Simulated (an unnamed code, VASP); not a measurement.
# AlAs: VASP beside the unnamed code

Wanted: the spread between two codes on one cell, functional and k mesh. The cell is taken from a series of runs on this material, whose earlier steps may have relaxed, scaled, displaced or heated it; both programs get it as it stands.

Calculated with the unnamed code; plane waves, with VASP 6.6.1 beside it; PBE.

### 1. Set-up

It takes space group Imm2 (No. 44, orthorhombic). Conventional cell: a = 4.049 Å, b = 4.131 Å, c = 5.674 Å, α = 90.00°, β = 90.00°, γ = 90.00°. Al has 4 As at 2.48 to 2.50 Å nearest. Nearest to As lie 4 Al at 2.48 to 2.50 Å. Farther neighbours are not listed.

As a file:

```xyz
2
Lattice="0.0291 2.8922 2.8372 2.8922 0.0291 2.8372 2.9213 2.9213 0.0000" Properties=species:S:1:pos:R:3 pbc="T T T"
Al    2.9213    2.9213    5.6664
As    4.3819    4.3819    4.2638
```

### 2. VASP: zone-centre phonons, PBE

Second derivatives magnify differences that forces hide, and they need a tight electronic threshold.

Lines of VASP's logs that name or quote its potential files are left out.

Contents of INCAR:

```
SYSTEM = AlAs
PREC = Accurate
ENCUT = 500
EDIFF = 1E-08
NELM = 120
ISMEAR = 0
SIGMA = 0.01
LREAL = .FALSE.
ALGO = Normal
GGA = PE
NBANDS = 10
LORBIT = 11
LWAVE = .FALSE.
LCHARG = .FALSE.
ISIF = 2
IBRION = 8
LASPH = .TRUE.
GGA_COMPAT = .FALSE.
EFERMI = MIDGAP
KPAR = 2
```

Contents of POSCAR:

```
AlAs
1.0
    0.0290948656      2.8922048011      2.8372220211
    2.8922048011      0.0290948656      2.8372220211
    2.9212996667      2.9212996667     -0.0000000001
Al As
1 1
Direct
    0.9985905296      0.9985905296      0.0014094704
    0.7514094704      0.7514094704      0.7485905296
```

Contents of KPOINTS:

```
Automatic mesh
0
Gamma
12 12 12
0 0 0
```

The projector-augmented-wave data sets are Al and As (PBE family, release 64).

Launch:

```bash
$ mpirun -np 2 vasp_std
```

Numbers of over 12 decimals in the logs are rounded to 6 here.

Log:

```text
[banner, memory and clock lines left out]
running    2 mpi-ranks, on    1 nodes
 distrk:  each k-point on    1 cores,    2 groups
 distr:  one band on    1 cores,    1 groups

 POSCAR found type information on POSCAR AlAs
 POSCAR found :  2 types and       2 ions
 LDA part: xc-table for (Slater+PW92), standard interpolation
 POSCAR, INCAR and KPOINTS ok, starting setup
 FFT: planning ... GRIDC
 FFT: planning ... GRID_SOFT
 FFT: planning ... GRID
 WAVECAR not read
 entering main loop
       N       E                     dE             d eps       ncg     rms          rms(c)
DAV:   1     0.135247968157E+02    0.13525E+02   -0.28681E+03  5616   0.574E+02
DAV:   2    -0.867447013603E+01   -0.22199E+02   -0.21254E+02  7254   0.875E+01
DAV:   3    -0.959016620102E+01   -0.91570E+00   -0.91439E+00  6906   0.187E+01
DAV:   4    -0.959716590494E+01   -0.69997E-02   -0.69991E-02  6600   0.192E+00
DAV:   5    -0.959729330547E+01   -0.12740E-03   -0.12740E-03  6724   0.250E-01    0.309E+00
DAV:   6    -0.941282132373E+01    0.18447E+00   -0.36288E-01  5954   0.230E+00    0.178E+00
DAV:   7    -0.938335468689E+01    0.29467E-01   -0.16346E-01  6556   0.169E+00    0.667E-01
DAV:   8    -0.938394103830E+01   -0.58635E-03   -0.11372E-02  5986   0.529E-01    0.111E-01
DAV:   9    -0.938406134724E+01   -0.12031E-03   -0.42868E-04  6658   0.126E-01    0.645E-02
DAV:  10    -0.938420858476E+01   -0.14724E-03   -0.22009E-04  6178   0.848E-02    0.924E-03
DAV:  11    -0.938421035234E+01   -0.17676E-05   -0.24548E-05  6914   0.210E-02    0.658E-03
DAV:  12    -0.938421042083E+01   -0.68486E-07   -0.17010E-06  6214   0.749E-03    0.256E-03
DAV:  13    -0.938421058385E+01   -0.16302E-06   -0.42549E-07  6332   0.319E-03    0.145E-03
DAV:  14    -0.938421058936E+01   -0.55120E-08   -0.20427E-08  6390   0.811E-04
   1 F= -.93842106E+01 E0= -.93842106E+01  d E =0.000000E+00
 Linear response reoptimize wavefunctions to high precision
DAV:   1    -0.938421059543E+01   -0.60684E-08   -0.24749E-09  6582   0.252E-04
DAV:   2    -0.938421059545E+01   -0.18815E-10   -0.43636E-11  3130   0.482E-05
 Linear response DOF=           4
 Linear response progress:
  Degree of freedom:   1/  4
       N       E                     dE             d eps       ncg     rms          rms(c)
RMM:   1    -0.712200037417E-02   -0.71220E-02    0.11710E-03 43254   0.542E-01
RMM:   2    -0.593954806054E-02    0.11825E-02   -0.52608E-04 26862   0.141E-01    0.451E-02
RMM:   3    -0.586958844018E-02    0.69960E-04   -0.21426E-05 28661   0.313E-02    0.286E-02
RMM:   4    -0.580469813718E-02    0.64890E-04   -0.17576E-05 27275   0.305E-02    0.208E-03
RMM:   5    -0.579482091172E-02    0.98772E-05   -0.56559E-07 29625   0.385E-03    0.102E-03
RMM:   6    -0.578923804913E-02    0.55829E-05   -0.99653E-08 28915   0.168E-03    0.359E-04
RMM:   7    -0.578865431514E-02    0.58373E-06   -0.97772E-08 29680   0.529E-04    0.109E-04
RMM:   8    -0.578857919113E-02    0.75124E-07   -0.11241E-07 29953   0.162E-04    0.287E-05
RMM:   9    -0.578856598509E-02    0.13206E-07   -0.12047E-09 30423   0.477E-05    0.641E-06
RMM:  10    -0.578855196720E-02    0.14018E-07   -0.52819E-09 31063   0.146E-05    0.183E-06
RMM:  11    -0.578855601866E-02   -0.40515E-08    0.92180E-09 32189   0.515E-06    0.125E-06
 first order change of Fermi-energy   0.63390E-05
 force on displaced ion       1 direction 1 :  -8.579   0.162   0.000
 Linear response progress:
  Degree of freedom:   2/  4
       N       E                     dE             d eps       ncg     rms          rms(c)
RMM:   1    -0.691502272115E-02   -0.69150E-02    0.14710E-03 13411   0.533E-01
RMM:   2    -0.587364485491E-02    0.10414E-02   -0.49702E-04  8672   0.138E-01    0.447E-02
RMM:   3    -0.579700716242E-02    0.76638E-04   -0.18254E-05  9156   0.313E-02    0.284E-02
RMM:   4    -0.572122894930E-02    0.75778E-04   -0.17526E-05  8786   0.311E-02    0.202E-03
RMM:   5    -0.571182404959E-02    0.94049E-05   -0.45444E-07  9442   0.377E-03    0.105E-03
RMM:   6    -0.570640414982E-02    0.54199E-05   -0.93987E-08  9227   0.164E-03    0.376E-04
RMM:   7    -0.570568681518E-02    0.71733E-06   -0.11059E-08  9455   0.523E-04    0.135E-04
RMM:   8    -0.570564751153E-02    0.39304E-07   -0.17300E-09  9383   0.201E-04    0.270E-05
RMM:   9    -0.570561847259E-02    0.29039E-07   -0.42677E-10  9775   0.508E-05    0.844E-06
RMM:  10    -0.570561236212E-02    0.61105E-08   -0.26498E-09  9727   0.177E-05    0.132E-06
 first order change of Fermi-energy   0.37310E+00
 force on displaced ion       1 direction 3 :  -0.000  -0.000  -8.517
 Linear response progress:
  Degree of freedom:   3/  4
       N       E                     dE             d eps       ncg     rms          rms(c)
RMM:   1    -0.447482613982E-01   -0.44748E-01    0.87922E-02 40474   0.117E+00
RMM:   2    -0.448214926837E-01   -0.73231E-04   -0.86255E-04 27747   0.195E-01    0.834E-02
RMM:   3    -0.450167419592E-01   -0.19525E-03   -0.58547E-05 28726   0.406E-02    0.485E-02
RMM:   4    -0.454591920533E-01   -0.44245E-03   -0.50941E-05 28203   0.381E-02    0.606E-03
RMM:   5    -0.454554727995E-01    0.37193E-05   -0.16676E-06 29662   0.758E-03    0.219E-03
RMM:   6    -0.454482186068E-01    0.72542E-05   -0.35048E-08 30688   0.109E-03    0.127E-03
RMM:   7    -0.454445491545E-01    0.36695E-05   -0.58869E-08 29289   0.904E-04    0.835E-05
RMM:   8    -0.454446939880E-01   -0.14483E-06   -0.93516E-08 30772   0.177E-04    0.603E-05
RMM:   9    -0.454448887629E-01   -0.19477E-06   -0.28932E-08 30259   0.764E-05    0.926E-06
RMM:  10    -0.454449118010E-01   -0.23038E-07   -0.19947E-08 32085   0.136E-05    0.518E-06
RMM:  11    -0.454449212104E-01   -0.94094E-08   -0.65817E-09 30913   0.701E-06    0.925E-07
 first order change of Fermi-energy   0.57417E-04
 force on displaced ion       2 direction 1 :  -8.577   0.161   0.000
 Linear response progress:
  Degree of freedom:   4/  4
       N       E                     dE             d eps       ncg     rms          rms(c)
RMM:   1    -0.446316821977E-01   -0.44632E-01    0.86128E-02 12764   0.116E+00
RMM:   2    -0.447340502441E-01   -0.10237E-03   -0.83741E-04  8911   0.191E-01    0.817E-02
RMM:   3    -0.449216270953E-01   -0.18758E-03   -0.53090E-05  9218   0.395E-02    0.476E-02
RMM:   4    -0.453507193456E-01   -0.42909E-03   -0.46510E-05  9038   0.371E-02    0.587E-03
RMM:   5    -0.453471845919E-01    0.35348E-05   -0.15807E-06  9469   0.717E-03    0.213E-03
RMM:   6    -0.453397605064E-01    0.74241E-05   -0.38294E-08  9761   0.106E-03    0.119E-03
RMM:   7    -0.453365771391E-01    0.31834E-05   -0.15266E-08  9337   0.868E-04    0.113E-04
RMM:   8    -0.453365789383E-01   -0.17992E-08   -0.22921E-09  9749   0.202E-04    0.547E-05
 first order change of Fermi-energy  -0.37252E+00
 force on displaced ion       2 direction 3 :   0.000   0.000  -8.515
 Linear response finished
```

Parts of OUTCAR (step 2):

```text
ion  position               nearest neighbor table
   1  0.999  0.999  0.001-   2 2.48   2 2.48   2 2.50   2 2.50
   2  0.751  0.751  0.749-   1 2.48   1 2.48   1 2.50   1 2.50

  LATTYP: Found a body centered orthorhombic cell.
 ALAT       =     4.0490489013
 B/A-ratio  =     1.0203239598
 C/A-ratio  =     1.4014264042

 Subroutine GETGRP returns: Found  4 space group operations
 (whereof  4 operations were pure point group operations)

The static configuration has the point symmetry C_2v.

 Found    280 irreducible k-points:

   k-points           NKPTS =    280   k-points in BZ     NKDIM =    280   number of bands    NBANDS=     10

   dimension x,y,z NGX =    30 NGY =   30 NGZ =   30
   dimension x,y,z NGXF=    60 NGYF=   60 NGZF=   60

   ENCUT  =  500.0 eV  36.75 Ry    6.06 a.u.   7.39  7.39  7.53*2*pi/ulx,y,z

   NELECT =       8.0000    total number of electrons

 k-points in reciprocal lattice and weights: Automatic mesh
   0.00000000  0.00000000  0.00000000       0.001
   0.08333333 -0.00000000 -0.00000000       0.002
   0.16666667 -0.00000000 -0.00000000       0.002
   0.25000000 -0.00000000  0.00000000       0.002
   0.33333333 -0.00000000 -0.00000000       0.002
   0.41666667 -0.00000000  0.00000000       0.002
   0.50000000 -0.00000000  0.00000000       0.001
   0.08333333  0.08333333  0.00000000       0.001
   0.16666667  0.08333333  0.00000000       0.002
[...]
0.25000000  0.25000000  0.50000000       0.001
  -0.25000000  0.25000000  0.50000000       0.001

 average (electrostatic) potential at core
       1 -76.6323       2 -49.9689

  Total       -0.2487762     -0.2487762      0.0457727     -0.2976205      0.0000000      0.0000000
  in kB       -8.3981185     -8.3981185      1.5451827    -10.0469906      0.0000000      0.0000000
  external PRESSURE =      -5.0836848 kB  Pullay stress =       0.0000000 kB

  energy-cutoff  :      500.00
  volume of cell :       47.46
      direct lattice vectors                 reciprocal lattice vectors
     0.029094866  2.892204801  2.837222021    -0.174635278  0.174635278  0.176228718
     2.892204801  0.029094866  2.837222021     0.174635278 -0.174635278  0.176228718
     2.921299667  2.921299667 -0.000000000     0.171156696  0.171156696 -0.176228718

 POSITION                                       TOTAL-FORCE (eV/Angst)
 -----------------------------------------------------------------------------------
      2.92130      2.92130      5.66645        -0.000000     -0.000000     -0.001667
      4.38195      4.38195      4.26383         0.000000      0.000000      0.001667
 -----------------------------------------------------------------------------------
    total drift:                                0.000000      0.000000      0.000033

 Eigenvectors and eigenvalues of the dynamical matrix
 ----------------------------------------------------

   1 f  =   10.376872 THz    65.199812 2PiTHz  346.135202 cm-1    42.915276 meV
             X         Y         Z           dx          dy          dz
      2.921300  2.921300  5.666446    -0.606333    0.606333    0.000000
      4.381950  4.381950  4.263831     0.363813   -0.363813   -0.000000

   2 f  =   10.243192 THz    64.359876 2PiTHz  341.676123 cm-1    42.362421 meV
             X         Y         Z           dx          dy          dz
      2.921300  2.921300  5.666446    -0.000000   -0.000000    0.857475
      4.381950  4.381950  4.263831     0.000000    0.000000   -0.514526

   3 f  =   10.183028 THz    63.981852 2PiTHz  339.669250 cm-1    42.113601 meV
             X         Y         Z           dx          dy          dz
      2.921300  2.921300  5.666446    -0.606323   -0.606323   -0.000000
      4.381950  4.381950  4.263831     0.363830    0.363830    0.000000

   4 f/i=    0.000302 THz     0.001897 2PiTHz    0.010070 cm-1     0.001249 meV
             X         Y         Z           dx          dy          dz
      2.921300  2.921300  5.666446     0.363830    0.363830    0.000000
      4.381950  4.381950  4.263831     0.606323    0.606323    0.000000

   5 f/i=    0.000395 THz     0.002480 2PiTHz    0.013168 cm-1     0.001633 meV
             X         Y         Z           dx          dy          dz
      2.921300  2.921300  5.666446    -0.000000   -0.000000    0.514526
      4.381950  4.381950  4.263831    -0.000000   -0.000000    0.857475

   6 f/i=    0.000608 THz     0.003821 2PiTHz    0.020285 cm-1     0.002515 meV
             X         Y         Z           dx          dy          dz
      2.921300  2.921300  5.666446    -0.363813    0.363813   -0.000000
      4.381950  4.381950  4.263831    -0.606333    0.606333   -0.000000

 ELASTIC MODULI CONTR FROM IONIC RELAXATION (kBar)
 Direction    XX          YY          ZZ          XY          YZ          ZX
 --------------------------------------------------------------------------------
 XX          -0.4759     -0.4759     -0.8583      9.1944     -0.0000     -0.0000
 YY          -0.4759     -0.4759     -0.8583      9.1944     -0.0000     -0.0000
 ZZ          -0.8583     -0.8583     -1.5476     16.5799      0.0000      0.0000
 XY           9.1944      9.1944     16.5799   -177.6196      0.0000      0.0000
 YZ          -0.0000     -0.0000      0.0000      0.0000   -174.5709     19.7072
 ZX          -0.0000     -0.0000      0.0000      0.0000     19.7072   -166.9636
 --------------------------------------------------------------------------------
```

### 3. The unnamed code: zone-centre phonons, PBE

The unnamed code runs on its PAW soft_1 files.

The same cell, functional and mesh now go to the unnamed code, which takes its cutoff from its data sets.

Contents of input.yaml:

```yaml
crystal:
  lattice:
    - [0.0290948656, 2.8922048011, 2.8372220211]
    - [2.8922048011, 0.0290948656, 2.8372220211]
    - [2.9212996667, 2.9212996667, -1.0e-10]
  atoms:
    - { symbol: Al, position: [-0.0014094704, -0.0014094704, 0.0014094704] }
    - { symbol: As, position: [0.7514094704, 0.7514094704, 0.7485905296] }
kpoints:
  mp_grid: { grid: [12, 12, 12] }
hamiltonian:
  xc: pbe
  pseudopotentials: { kind: paw, paw: { folder: soft_1 } }
scf:
  occupations: { method: fixed }
output:
  eigenvalues: true
phonons:
  method: dfpt
```

Launch:

```bash
$ dft run input.yaml --threads 4 --pin off --max-ram 10240MiB --backend cpu --events-out ev --progress --plain --runs-dir out
```

Log:

```text
zone centre: on kpoints.mp_grid the ground state, and the responses unless they are solved on pairs of k-points, stand on 476 of the mesh's 1728 k-points, reduced under 2 symmetry operations, with k and −k counted as one. Each operation leaves every solved displacement unchanged or reverses it
Engine: dft, aarch64-unknown-linux-gnu
Pseudopotentials: kind: paw
Pseudopotential: Al, paw, valence charge 3, recommended cutoff 420 eV (normal), soft_1/Al.paw
Pseudopotential: As, paw, valence charge 15, recommended cutoff 420 eV (normal), soft_1/As.paw
Functional definition: PBE
  parameter kappa = 0.804
  parameter beta = 0.066725
  exchange = pbe_x(kappa = kappa, mu = beta*pi^2/3)
  correlation = pbe_c(beta = beta)
Crystal: 2 atoms, lattice volume = 47.461 Å³
Basis set: ecut = 420 eV, 925 PW (Γ), exchange–correlation on 60×60×60 points (8 copies of the dense FFT grid, shifted against one another)
Bands: 13, of which v1, the nominal top of the filled ones, is band 9 counted from 1 (8 counted from 0)
Symmetry: 4 space group operations
k-points: 476 of 1728 (irreducible under 2 space group operations, time reversal used)
Non-local potential: Al, projectors of the file, l = 0: 2, l = 1: 2, l = 2: 1
Non-local potential: As, projectors of the file, l = 0: 2, l = 1: 2, l = 2: 3, l = 3: 1
PAW form: soft (Blöchl's): semilocal exchange-correlation on the pseudo side does not see the compensation charge
PAW one-centre angular grid: Al, 110 points (default); XC on 64 Gauss nodes
PAW one-centre angular grid: As, 590 points (default); XC on 64 Gauss nodes
Initial density: superposition of atomic densities (chi_scale 0.1, normalization cell, long waves kept (reshape's long-wave potential 0.00 eV rms))
Initial wavefunctions: pseudopotential atomic-orbital guess
Functional: x = pbe(κ = 0.804, μ = 0.219515), c = pbe(β = 0.066725)
SCF iter   1: F=—  HF=-5394.735858 eV  |F-HF|=—  |Δ(HF+E_count)|=         —  Δρ=3.47e-2  dr2=6.51e-1  ethr=3.10e-3  ⟨swp⟩=4.6  Hψ=31812  notcnv=0  defer=840
preconditioner: auto → none  [insulator: Δε(μ)=1.737 eV  Ē_g=9.852 eV  n_scr=14 (ndim 8)  ℏωp=15.2 eV  f_vac=0.000  ε∞_Penn≈3.4]
SCF iter   2: F=—  HF=-5394.628392 eV  |F-HF|=—  |Δ(HF+E_count)|=   1.07e-1  Δρ=1.60e-2  dr2=9.11e-2  ethr=3.10e-3  ⟨swp⟩=2.1  Hψ=11150  notcnv=0  defer=883
SCF iter   3: F=—  HF=-5394.621107 eV  |F-HF|=—  |Δ(HF+E_count)|=   7.28e-3  Δρ=4.27e-3  dr2=1.02e-2  ethr=5.06e-4  ⟨swp⟩=3.0  Hψ=11475  notcnv=0  defer=901
SCF iter   4: F=—  HF=-5394.618422 eV  |F-HF|=—  |Δ(HF+E_count)|=   2.68e-3  Δρ=7.63e-4  dr2=1.45e-4  ethr=5.64e-5  ⟨swp⟩=2.0  Hψ=11426  notcnv=0  defer=951
SCF iter   5: F=—  HF=-5394.618469 eV  |F-HF|=—  |Δ(HF+E_count)|=   4.66e-5  Δρ=2.01e-4  dr2=7.69e-6  ethr=8.08e-7  ⟨swp⟩=2.4  Hψ=8619  notcnv=0  defer=952
SCF iter   6: F=—  HF=-5394.618476 eV  |F-HF|=—  |Δ(HF+E_count)|=   6.76e-6  Δρ=2.18e-5  dr2=1.19e-7  ethr=4.27e-8  ⟨swp⟩=2.1  Hψ=7688  notcnv=0
SCF iter   7: F=—  HF=-5394.618476 eV  |F-HF|=—  |Δ(HF+E_count)|=   2.23e-7  Δρ=1.83e-6  dr2=1.94e-9  ethr=6.62e-10  ⟨swp⟩=2.0  Hψ=10472  notcnv=0
SCF iter   8: F=—  HF=-5394.618476 eV  |F-HF|=—  |Δ(HF+E_count)|=   1.86e-9  Δρ=5.16e-7  dr2=1.78e-10  ethr=1.00e-12  ⟨swp⟩=8.2  Hψ=38183  notcnv=0
SCF iter   9: F=-5394.618476 eV  HF=-5394.618476 eV  |F-HF|=7.28e-12  |Δ(HF+E_count)|=  2.18e-11  Δρ=1.04e-7  dr2=6.06e-12  ethr=1.00e-12  ⟨swp⟩=6.1  Hψ=26613  notcnv=0
SCF 1 converged in 9 iterations: F = -5394.618476 eV  dr2 = 6.06e-12
  greatest PAW one-centre occupation: 0.999 electrons in one spin orbital (limit 2), on the As atom at site 1 (counted from 0), in its partial waves of l = 2
DFPT response loops at Γ: preconditioner auto → none (the input reference at scf.mixing.eps_inf says where Resta's filter doesn't serve); β = 0.50; Broyden in place of MSR1
SCF converged after 9 iterations
Free energy (F): -5394.618476 eV
Harris-Foulkes:  -5394.618476 eV  (|F-HF|=7.28e-12)
Internal energy: -5394.618476 eV  (E = F + TS)
E sigma→0 (E₀):  -5394.618476 eV
Fermi energy:    5.690208 eV
--- Per-component energies (eV) ---
  E_band       = -278.772351
  E_kinetic    = 119.663127
  E_local      = -2415.029468  (includes V_loc(G=0)·N_el)
  E_nonlocal   = -383.300913
  E_hartree    = 1309.179537
  E_xc         = -107.747541
  E_vxc        = -102.465033  (∫ρ·V_xc dr)
  E_paw        = -2482.964631  (= ΣΔE_a)
  E_vpaw       = -115.999270  (= ΣTr[D̂ρ^β])
  E_aug_tail   = -0.000006  (compensation charges beyond the density's cutoff)
  E_ewald      = -1434.418580
  E_smearing   = -0.000000  (= −TS)
  E_closure    = 0.000000  (closes the sum)
  Σ components = -5394.618476   (vs F -5394.618476, Δ=0.00e0)
--- Band table (eV; the first three rows and the last of 476) ---
  k-point 0: bands = [... 5 lower, -5.9801, 5.5341, 5.6780, 5.6902, 7.3206, 9.7664, 9.8511, 9.9790]
  k-point 1: bands = [... 5 lower, -5.9168, 4.7863, 5.5786, 5.6022, 7.9083, 9.8684, 9.9682, 10.1036]
  k-point 2: bands = [... 5 lower, -5.7330, 3.5164, 5.4162, 5.4173, 8.2751, 10.2063, 10.3668, 10.6025]
  k-point 475: bands = [... 5 lower, -4.1284, 0.4480, 3.3813, 3.5968, 7.0716, 7.8425, 15.5497, 15.6320]
--- Phonons (Γ-DFPT): 4 representative perturbations + reference, on 476 of 1728 k-points (Σ response iterations 13) ---
  k mesh reduced under 2 symmetry operations, with k and −k counted as one. Each operation leaves every solved displacement unchanged or reverses it
  ASR residual: 4.781e-5 → 0.000e0 eV/Å²; symmetrization residual: 1.858e-6 eV/Å²
  ASR residual per site (eV/Å²): 2.28e-5 4.78e-5
  Γ frequencies (cm⁻¹): 0.00 0.00 0.00 338.25 340.31 344.72
  non-analytic LO–TO correction: not included (Born effective charges unavailable; polar crystals: no LO–TO splitting at Γ)
```

Elapsed: 31 s, on 4 threads of Arm Neoverse V2, shared host; peak memory 1.1 GiB.

Reading the cycles: dr2 is the Hartree energy of the density residual (eV), the measure of convergence; HF is the Harris–Foulkes estimate of the energy, which meets the free energy F at convergence.

### 4. Side by side

Known differences besides the potentials themselves: fixed occupations in the unnamed code, narrow Gaussian smearing in VASP; the data sets hold 18 valence electrons in the unnamed code (on its PAW soft_1 files) and 8 in VASP; the cutoff is 420 eV in the unnamed code and 500 eV in VASP. Total energies have different zeros and are not compared.

Both answers:

| quantity | unnamed code | VASP | difference |
| --- | --- | --- | --- |
| optical mode 1 (cm⁻¹) | 338.2 | 339.7 | -0.42 % |
| optical mode 2 (cm⁻¹) | 340.3 | 341.7 | -0.40 % |
| optical mode 3 (cm⁻¹) | 344.7 | 346.1 | -0.41 % |

Modes are paired by rising frequency, not by their patterns, so a pair may set unlike modes beside each other; they are those without the splitting of longitudinal modes.

### 5. Outcome

| Quantity | Value |
| --- | --- |
| r.m.s. difference of the optical zone-centre modes, each program's sorted by frequency (zone-centre phonons, PBE) | 1.4 cm⁻¹ |

What this shows: The r.m.s. difference of the optical zone-centre modes, each program's sorted by frequency is 1.4 cm⁻¹ (zone-centre phonons, PBE). The data sets hold unlike numbers of valence electrons (18 in the unnamed code and 8 in VASP), so part of the differences may come from the potentials. How closely two codes agree says nothing of how well the functional describes the real material.

[Lines on the potential files, build, host, timing and source positions are cut from VASP's logs without a mark.]

[Logs are printed without paths, hosts, clocks, repeated set-up lines and the standing remarks that a program may print on its own settings, such as how far it seeks lower states.]

[Hosts, paths, dates, database ids (printed as entryN), source tags and the programs' standing remarks are cut or masked in the printed files.]

[VASP runs that did not converge can be left out without a line of their own.]
